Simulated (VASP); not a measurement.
# BiPt (P6_3/mmc) in VASP: notebook

Runs on BiPt. Level: r2SCAN. Tasks: single point.

Program: VASP 6.6.1. These are calculated values, not measurements. Logs are shortened: lines on timing, memory, paths and dates and some standing lists are left out, and cuts for length are marked.

## Step 1: The cell of the first run

Symmetry: P6_3/mmc, No. 194, hexagonal system. Conventional cell: a = 4.280 Å, b = 4.280 Å, c = 5.453 Å, α = 90.00°, β = 90.00°, γ = 120.00°. Bi (site symmetry -6m2) has 6 Pt at 2.82 Å and 6 Bi at 3.68 Å within 3.7 Å. Pt (site symmetry -3m) has 2 Pt at 2.73 Å and 6 Bi at 2.82 Å within 3.6 Å.

## Step 2: Single point, r2SCAN (21.63 Å³/atom)

The input, POSCAR:

```
BiPt
1.0
    4.2798600964      0.0000000000      0.0000000000
   -2.1399300482      3.7064675681      0.0000000000
    0.0000000000      0.0000000000      5.4532163498
Bi Pt
2 2
Direct
    0.3333333333      0.6666666667      0.2500000000
    0.6666666667      0.3333333333      0.7500000000
    0.0000000000      0.0000000000      0.0000000000
    0.0000000000      0.0000000000      0.5000000000
```

The input, INCAR.step1:

```
SYSTEM = BiPt
ALGO = Normal
EDIFF = 1E-5
ENCUT = 550
GGA = PE
GGA_COMPAT = .False.
ISMEAR = 0
LASPH = .True.
LCHARG = .False.
LREAL = .False.
LWAVE = .True.
NBANDS = 33
NELM = 120
PREC = Accurate
SIGMA = 0.1
```

The input, INCAR.step2:

```
SYSTEM = BiPt
ALGO = Normal
EDIFF = 1E-6
ENCUT = 550
GGA_COMPAT = .False.
ISIF = 2
ISMEAR = 0
ISTART = 1
LASPH = .True.
LCHARG = .False.
LMIXTAU = .True.
LREAL = .False.
LWAVE = .False.
METAGGA = R2SCAN
NBANDS = 33
NELM = 120
PREC = Accurate
SIGMA = 0.1
```

The input, KPOINTS:

```
k-points
0
Gamma
  12 12 8
  0 0 0
```

Potentials or basis: VASP PAW PBE potentials, release 64 (Bi_d, Pt).

On the command line:

```console
$ cat potpaw_PBE.64/Bi_d/POTCAR potpaw_PBE.64/Pt/POTCAR > POTCAR
$ cp INCAR.step1 INCAR
$ mpirun -np 1 vasp_std > vasp.out
$ cp INCAR.step2 INCAR
$ mpirun -np 1 vasp_std > vasp.out
```

OUTCAR:

```text
SYSTEM = BiPt
   EDIFF = 1E-6
   ENCUT = 550
   ISIF = 2
   ISMEAR = 0
   ISTART = 1
   LASPH = .True.
   LREAL = .False.
   METAGGA = R2SCAN
   NELM = 120
   PREC = Accurate

 ion  position               nearest neighbor table
   1  0.333  0.667  0.250-   3 2.82   4 2.82   3 2.82   4 2.82   3 2.82   4 2.82   2 3.68   2 3.68
                             2 3.68   2 3.68   2 3.68   2 3.68
   2  0.667  0.333  0.750-   3 2.82   4 2.82   3 2.82   4 2.82   3 2.82   4 2.82   1 3.68   1 3.68
                             1 3.68   1 3.68   1 3.68   1 3.68
   3  0.000  0.000  0.000-   4 2.73   4 2.73   1 2.82   2 2.82   1 2.82   2 2.82   2 2.82   1 2.82

   4  0.000  0.000  0.500-   3 2.73   3 2.73   1 2.82   2 2.82   1 2.82   2 2.82   2 2.82   1 2.82

  LATTYP: Found a hexagonal cell.
 ALAT       =     4.2798600964
 C/A-ratio  =     1.2741576189

  Lattice vectors:

 A1 = (   4.2798600964,   0.0000000000,   0.0000000000)
 A2 = (  -2.1399300482,   3.7064675681,   0.0000000000)
 A3 = (   0.0000000000,   0.0000000000,   5.4532163498)

Analysis of symmetry for initial positions (statically):
=====================================================================
 Subroutine PRICEL returns:
 Original cell was already a primitive cell.

 Routine SETGRP: Setting up the symmetry group for a
 hexagonal supercell.

 Subroutine GETGRP returns: Found 24 space group operations
 (whereof 12 operations were pure point group operations)
 out of a pool of 24 trial point group operations.

The static configuration has the point symmetry D_3d.
 The point group associated with its full space group is D_6h.

Analysis of symmetry for dynamics (positions and initial velocities):
=====================================================================
 Subroutine PRICEL returns:
 Original cell was already a primitive cell.

 Routine SETGRP: Setting up the symmetry group for a
 hexagonal supercell.

 Subroutine GETGRP returns: Found 24 space group operations
 (whereof 12 operations were pure point group operations)
 out of a pool of 24 trial point group operations.

The dynamic configuration has the point symmetry D_3d.
 The point group associated with its full space group is D_6h.

 Subroutine INISYM returns: Found 24 space group operations
 (whereof 12 operations are pure point group operations),
 and found     1 'primitive' translations

[... 98 lines left out ...]
   EDIFF  = 0.1E-05   stopping-criterion for ELM
   LREAL  =      F    real-space projection
   EDIFFG = 0.1E-04   stopping-criterion for IOM
   NSW    =      0    number of steps for IOM
   IBRION =     -1    ionic relax: 0-MD 1-quasi-New 2-CG
   NFREE  =      0    steps in history (QN), initial steepest desc. (CG)
   ISIF   =      2    stress and relaxation
   ISYM   =      2    0-nonsym 1-usesym 2-fastsym
   POTIM  = 0.5000    time-step for ionic-motion
   TEBEG  =    0.0;   TEEND  =   0.0 temperature during run
   PSTRESS=    0.0 pullay stress
   NELECT =      50.0000    total number of electrons
   NUPDOWN=      -1.0000    fix difference up-down
   EMIN   =  10.00;   EMAX   =-10.00  energy-range for DOS
   EFERMI =   0.00;   METHOD = LEGACY
   ISMEAR =     0;   SIGMA  =   0.10  broadening in eV -4-tet -1-fermi 0-gaus
   EFERMI_NEDOS =   21; number of points for ismear=-14 and -15
   IALGO  =     38    algorithm
   IMIX   =      4    mixing-type and parameters
     AMIX     =   0.40;   BMIX     =  1.00
     AMIX_MAG =   1.60;   BMIX_MAG =  1.00
  volume/ion in A,a.u.               =      21.63       145.94
  Fermi-wavevector in a.u.,A,eV,Ry     =   1.363695  2.577010 25.302275  1.859665
  Thomas-Fermi vector in A             =   2.490076
   LORBIT       =      0    0 simple, 1 ext, 2 COOP (PROOUT), +10 PAW based schemes
   METAGGA = R2SCAN    functional components
   LHFCALC =     F    Hartree Fock is set to
   AEXX    =    0.0000 exact exchange contribution
   IVDW    =     0    specifies the selected vdW correction
   LEPSILON=     F    determine dielectric tensor
   LRPA    =     F    only Hartree local field effects (RPA)
 non-spin polarized calculation
 Gauss-broadening in eV      SIGMA  =   0.10
  energy-cutoff  :      550.00
  volume of cell :       86.51
 maximum number of plane-waves:      2566
 NGX is ok and might be reduce to    36
   NGX = 17   NGY = 17   NGZ = 21

 number of electron      49.9999995 magnetization

 Free energy of the ion-electron system (eV)
  ---------------------------------------------------
  ext. energy  EPLUGINS =         0.00000000
  ---------------------------------------------------
  free energy    TOTEN  =      -220.96679918 eV

  energy without entropy =     -220.95950732  energy(sigma->0) =     -220.96315325

 E-fermi :   9.8071     XC(G=0): -12.5248

 val. band max:        9.7895542350   @ k =   0.3333   0.1667   0.0000
 cond. band min:       9.8074647974   @ k =   0.3333   0.0833   0.5000
 fundamental gap:      0.0179105625
 Fermi energy:         9.8070785106

 k-point     1 :       0.0000    0.0000    0.0000
  band No.  band energies     occupation
      1     -14.0555      2.00000
      2     -14.0555      2.00000
      3     -14.0035      2.00000
      4     -14.0035      2.00000
      5     -13.9967      2.00000
      6     -13.9902      2.00000
[... 853 lines left out ...]
     32      16.8223      0.00000
     33      17.8946      0.00000

 [... further k-points ...]

------------------------ aborting loop because EDIFF is reached ----------------------------------------

  FORCE on cell =-STRESS in cart. coord.  units (eV):
  Direction    XX          YY          ZZ          XY          YZ          ZX
  --------------------------------------------------------------------------------------
  -------------------------------------------------------------------------------------
  Total        4.8293894      4.8293894      4.8323686     -0.0000000      0.0000000     -0.0000000
  in kB       89.4458712     89.4458712     89.5010510     -0.0000000      0.0000000     -0.0000000
  external PRESSURE =      89.4642644 kB  Pullay stress =       0.0000000 kB

 VOLUME and BASIS-vectors are now :
 -----------------------------------------------------------------------------
  energy-cutoff  :      550.00
  volume of cell :       86.51
      direct lattice vectors                 reciprocal lattice vectors
     4.279860096  0.000000000  0.000000000     0.233652497  0.134899332  0.000000000
    -2.139930048  3.706467568  0.000000000     0.000000000  0.269798665  0.000000000
     0.000000000  0.000000000  5.453216350     0.000000000  0.000000000  0.183378017

 POSITION                                       TOTAL-FORCE (eV/Angst)
 -----------------------------------------------------------------------------------
     -0.00000      2.47098      1.36330         0.000000      0.000000      0.000000
      2.13993      1.23549      4.08991        -0.000000     -0.000000      0.000000
      0.00000      0.00000      0.00000         0.000000      0.000000      0.000000
      0.00000      0.00000      2.72661         0.000000      0.000000      0.000000
 -----------------------------------------------------------------------------------
    total drift:                               -0.000000      0.000000      0.000000

  FREE ENERGIE OF THE ION-ELECTRON SYSTEM (eV)
  ---------------------------------------------------
  free  energy   TOTEN  =      -220.9667991844 eV

  energy  without entropy=     -220.9595073192  energy(sigma->0) =     -220.96315325
```

OUTCAR.step1:

```text
SYSTEM = BiPt
   EDIFF = 1E-5
   ENCUT = 550
   GGA = PE
   ISMEAR = 0
   LASPH = .True.
   LREAL = .False.
   NELM = 120
[... 1097 lines left out ...]
      2.13993      1.23549      4.08991        -0.000000      0.000000      0.000000
      0.00000      0.00000      0.00000         0.000000     -0.000000     -0.000000
      0.00000      0.00000      2.72661         0.000000     -0.000000     -0.000000
 -----------------------------------------------------------------------------------
    total drift:                               -0.000000      0.000000      0.000000

  FREE ENERGIE OF THE ION-ELECTRON SYSTEM (eV)
  ---------------------------------------------------
  free  energy   TOTEN  =       -20.7914439299 eV

  energy  without entropy=      -20.7836011195  energy(sigma->0) =      -20.78752252
```

Run time: 6.5 min. Hardware: 1 thread of Intel Xeon 6975P-C (Granite Rapids), shared host; peak memory 0.41 GiB.

Results:

```
Free energy            : -220.9668 eV
Pressure               : 8.9 GPa
Band gap on the k mesh : zero (bands 25 and 26 overlap by 4.36 eV)
```

Caveat: the cell stands under pressure; the PAW data sets were made with another functional, which shifts forces and pressure a little; spin-orbit coupling is left out, which moves the levels of the heavy elements.

## Step 3: Single point, r2SCAN (22.32 Å³/atom)

This run uses another cell than the first one, of 22.32 Å³/atom.

The input, POSCAR:

```
BiPt
1.0
    4.3304234396      0.0000000000      0.0000000000
   -2.1652117198      3.7502567078      0.0000000000
    0.0000000000      0.0000000000      5.4966112763
Bi Pt
2 2
Direct
    0.3333333333      0.6666666667      0.2500000000
    0.6666666667      0.3333333333      0.7500000000
    0.0000000000      0.0000000000      0.0000000000
    0.0000000000      0.0000000000      0.5000000000
```

The input, INCAR.step1:

```
SYSTEM = BiPt
PREC     = Accurate       ! precision mode
ENCUT    = 550            ! plane-wave cutoff, eV
ISMEAR   = 0              ! smearing method
SIGMA    = 0.1            ! smearing width, eV
LREAL    = .FALSE.        ! projectors in reciprocal space
LASPH    = .TRUE.         ! aspherical terms in the spheres
NELM     = 120            ! most SCF steps
NBANDS   = 33             ! bands
GGA      = PE             ! functional
ALGO     = Normal         ! electronic algorithm
EDIFF    = 1E-5           ! SCF threshold, eV
LWAVE    = .TRUE.         ! write WAVECAR
LCHARG   = .FALSE.        ! write CHGCAR
GGA_COMPAT= .FALSE.
```

The input, INCAR.step2:

```
SYSTEM = BiPt
PREC     = Accurate       ! precision mode
ENCUT    = 550            ! plane-wave cutoff, eV
EDIFF    = 1E-6           ! SCF threshold, eV
ISMEAR   = 0              ! smearing method
SIGMA    = 0.1            ! smearing width, eV
LREAL    = .FALSE.        ! projectors in reciprocal space
LASPH    = .TRUE.         ! aspherical terms in the spheres
NELM     = 120            ! most SCF steps
ALGO     = Normal         ! electronic algorithm
ISIF     = 2              ! what is computed and relaxed
LWAVE    = .FALSE.        ! write WAVECAR
LCHARG   = .FALSE.        ! write CHGCAR
METAGGA  = R2SCAN         ! meta-GGA
LMIXTAU  = .TRUE.       
NBANDS   = 33             ! bands
ISTART   = 1            
GGA_COMPAT= .FALSE.
```

The input, KPOINTS:

```
Automatic mesh
0
G
  12 12 8
  0 0 0
```

Potentials or basis: VASP PAW PBE potentials, release 64 (Bi_d, Pt).

On the command line:

```console
$ cat potpaw_PBE.64/Bi_d/POTCAR potpaw_PBE.64/Pt/POTCAR > POTCAR
$ cp INCAR.step1 INCAR
$ mpirun -np 1 vasp_std > vasp.out
$ cp INCAR.step2 INCAR
$ mpirun -np 1 vasp_std > vasp.out
```

It took 6.3 min on 1 thread of Intel Xeon 6975P-C (Granite Rapids), shared host; peak memory 0.42 GiB.

It converged, with:

```
Free energy            : -221.0800 eV
Pressure               : 4.2 GPa
Band gap on the k mesh : zero (bands 25 and 26 overlap by 4.19 eV)
```

Levels at points of the mesh, in eV from the Fermi level:
```
           k point  band 23  band 24  band 25  band 26  band 27  band 28
(0.00, 0.00, 0.00)     0.22     0.22     1.09     2.07     2.52     2.95
(0.50, 0.00, 0.00)    -2.49    -1.97    -1.83    -1.42     2.30     4.53
(0.00, 0.00, 0.50)    -1.67    -1.67     2.53     2.53     2.53     2.53
(0.50, 0.00, 0.50)    -2.90    -2.90     0.66     0.66     1.34     1.34
```

Caveat: the cell stands under pressure; the PAW data sets were made with another functional, which shifts forces and pressure a little; spin-orbit coupling is left out, which moves the levels of the heavy elements.

## Step 4: Single point, r2SCAN

This run uses another cell than the first one, of 23.01 Å³/atom.

The input, POSCAR:

```
BiPt
1.0
    4.3801442239      0.0000000000      0.0000000000
   -2.1900721120      3.7933161701      0.0000000000
    0.0000000000      0.0000000000      5.5386917878
Bi Pt
2 2
Direct
    0.3333333333      0.6666666667      0.2500000000
    0.6666666667      0.3333333333      0.7500000000
    0.0000000000      0.0000000000      0.0000000000
    0.0000000000      0.0000000000      0.5000000000
```

The input, INCAR.step1:

```
SYSTEM = BiPt
ALGO = Normal
EDIFF = 1E-5
ENCUT = 550
GGA = PE
GGA_COMPAT = .FALSE.
ISMEAR = 0
LASPH = .TRUE.
LCHARG = .FALSE.
LREAL = .FALSE.
LWAVE = .TRUE.
NBANDS = 33
NELM = 120
PREC = Accurate
SIGMA = 0.1
```

The input, INCAR.step2:

```
SYSTEM = BiPt
ALGO = Normal
EDIFF = 1E-6
ENCUT = 550
GGA_COMPAT = .FALSE.
ISIF = 2
ISMEAR = 0
ISTART = 1
LASPH = .TRUE.
LCHARG = .TRUE.
LELF = .TRUE.
LMIXTAU = .TRUE.
LREAL = .FALSE.
LVHAR = .TRUE.
LWAVE = .FALSE.
METAGGA = R2SCAN
NBANDS = 33
NELM = 120
PREC = Accurate
SIGMA = 0.1
```

The input, KPOINTS:

```
k-points
0
G
  12 12 8
  0 0 0
```

On the command line:

```console
$ cat potpaw_PBE.64/Bi_d/POTCAR potpaw_PBE.64/Pt/POTCAR > POTCAR
$ cp INCAR.step1 INCAR
$ mpirun -np 1 vasp_std > vasp.out
$ cp INCAR.step2 INCAR
$ mpirun -np 1 vasp_std > vasp.out
```

Wall time 6.4 min (1 thread of Intel Xeon 6975P-C (Granite Rapids), shared host); peak memory 0.42 GiB.

It converged, with:

- Free energy: -221.1182 eV
- Pressure: 0.2 GPa
- Band gap on the k mesh: zero (bands 25 and 26 overlap by 4.03 eV)

Levels at points of the mesh, in eV from the Fermi level:
```tsv
k point	band 22	band 23	band 24	band 25	band 26	band 27	band 28	band 29
(0.00, 0.00, 0.00)	-1.76	0.22	0.22	1.07	1.81	2.53	2.88	3.51
(0.50, 0.00, 0.00)	-2.60	-2.39	-1.87	-1.74	-1.46	2.23	4.46	4.48
(0.00, 0.00, 0.50)	-3.20	-1.70	-1.70	2.44	2.44	2.44	2.44	4.83
(0.50, 0.00, 0.50)	-2.93	-2.78	-2.78	0.66	0.66	1.25	1.25	4.63
```

Caveat: the PAW data sets were made with another functional, which shifts forces and pressure a little; spin-orbit coupling is left out, which moves the levels of the heavy elements.

## Step 5: Single point, r2SCAN (23.70 Å³/atom)

This run uses another cell than the first one, of 23.70 Å³/atom.

The input, POSCAR:

```
BiPt
1.0
    4.4286135492      0.0000000000      0.0000000000
   -2.2143067746      3.8352918372      0.0000000000
    0.0000000000      0.0000000000      5.5806614349
Bi Pt
2 2
Direct
    0.3333333333      0.6666666667      0.2500000000
    0.6666666667      0.3333333333      0.7500000000
    0.0000000000      0.0000000000      0.0000000000
    0.0000000000      0.0000000000      0.5000000000
```

The input, INCAR.step1:

```
SYSTEM = BiPt
PREC     = Accurate       ! precision mode
ENCUT    = 550            ! plane-wave cutoff, eV
ISMEAR   = 0              ! smearing method
SIGMA    = 0.1            ! smearing width, eV
LREAL    = .FALSE.        ! projectors in reciprocal space
LASPH    = .TRUE.         ! aspherical terms in the spheres
NELM     = 120            ! most SCF steps
NBANDS   = 33             ! bands
GGA      = PE             ! functional
ALGO     = Normal         ! electronic algorithm
EDIFF    = 1E-5           ! SCF threshold, eV
LWAVE    = .TRUE.         ! write WAVECAR
LCHARG   = .FALSE.        ! write CHGCAR
GGA_COMPAT= .FALSE.
```

The input, INCAR.step2:

```
SYSTEM = BiPt
PREC     = Accurate       ! precision mode
ENCUT    = 550            ! plane-wave cutoff, eV
EDIFF    = 1E-6           ! SCF threshold, eV
ISMEAR   = 0              ! smearing method
SIGMA    = 0.1            ! smearing width, eV
LREAL    = .FALSE.        ! projectors in reciprocal space
LASPH    = .TRUE.         ! aspherical terms in the spheres
NELM     = 120            ! most SCF steps
ALGO     = Normal         ! electronic algorithm
ISIF     = 2              ! what is computed and relaxed
LWAVE    = .FALSE.        ! write WAVECAR
LCHARG   = .FALSE.        ! write CHGCAR
METAGGA  = R2SCAN         ! meta-GGA
LMIXTAU  = .TRUE.       
NBANDS   = 33             ! bands
ISTART   = 1            
GGA_COMPAT= .FALSE.
```

The input, KPOINTS:

```
regular mesh
0
G
  12 12 8
  0 0 0
```

On the command line:

```console
$ cat potpaw_PBE.64/Bi_d/POTCAR potpaw_PBE.64/Pt/POTCAR > POTCAR
$ cp INCAR.step1 INCAR
$ mpirun -np 1 vasp_std > vasp.out
$ cp INCAR.step2 INCAR
$ mpirun -np 1 vasp_std > vasp.out
```

It took 7.3 min on 1 thread of Intel Xeon 6975P-C (Granite Rapids), shared host; peak memory 0.45 GiB.

Results (log left out):

```
Free energy            : -221.0941 eV
Pressure               : -3.1 GPa
Band gap on the k mesh : zero (bands 25 and 26 overlap by 3.88 eV)
```

Levels at points of the mesh, in eV from the Fermi level:
| k point | band 21 | band 22 | band 23 | band 24 | band 25 | band 26 | band 27 | band 28 | band 29 | band 30 |
| --- | --- | --- | --- | --- | --- | --- | --- | --- | --- | --- |
| (0.00, 0.00, 0.00) | -1.67 | -1.67 | 0.22 | 0.22 | 1.04 | 1.58 | 2.53 | 2.80 | 3.37 | 3.37 |
| (0.50, 0.00, 0.00) | -2.55 | -2.47 | -2.30 | -1.78 | -1.65 | -1.50 | 2.17 | 4.39 | 4.41 | 4.42 |
| (0.00, 0.00, 0.50) | -3.06 | -3.06 | -1.72 | -1.72 | 2.36 | 2.36 | 2.36 | 2.36 | 4.63 | 4.63 |
| (0.50, 0.00, 0.50) | -2.81 | -2.81 | -2.67 | -2.67 | 0.66 | 0.66 | 1.16 | 1.16 | 4.54 | 4.54 |

Caveat: the cell stands under tension; the PAW data sets were made with another functional, which shifts forces and pressure a little; spin-orbit coupling is left out, which moves the levels of the heavy elements.

## Step 6: The runs side by side

```tsv
cell	gap on the mesh (eV)	pressure (GPa)
a = 4.280, b = 4.280, c = 5.453 Å, angles 90.0, 90.0, 120.0°, 4 atoms	none	8.9
a = 4.330, b = 4.330, c = 5.497 Å, angles 90.0, 90.0, 120.0°, 4 atoms	none	4.2
a = 4.380, b = 4.380, c = 5.539 Å, angles 90.0, 90.0, 120.0°, 4 atoms	none	0.2
a = 4.429, b = 4.429, c = 5.581 Å, angles 90.0, 90.0, 120.0°, 4 atoms	none	-3.1
```

Alike in all rows: task single point; level r2SCAN; potentials or basis VASP PAW PBE potentials, release 64 (Bi_d, Pt); no spin polarisation; k mesh 12 × 12 × 8; cutoff (eV) 550; smearing gaussian 0.1 eV.

Caveats: the PAW data sets were made with another functional, which shifts forces and pressure a little; spin-orbit coupling is left out, which moves the levels of the heavy elements; the cell stands under pressure (at least some runs); the cell stands under tension (at least some runs).

Total energies depend on the potentials used, so only differences within one code and one set of settings carry meaning.

The gap in the log of VASP goes by the Fermi energy; the results here count the filled bands.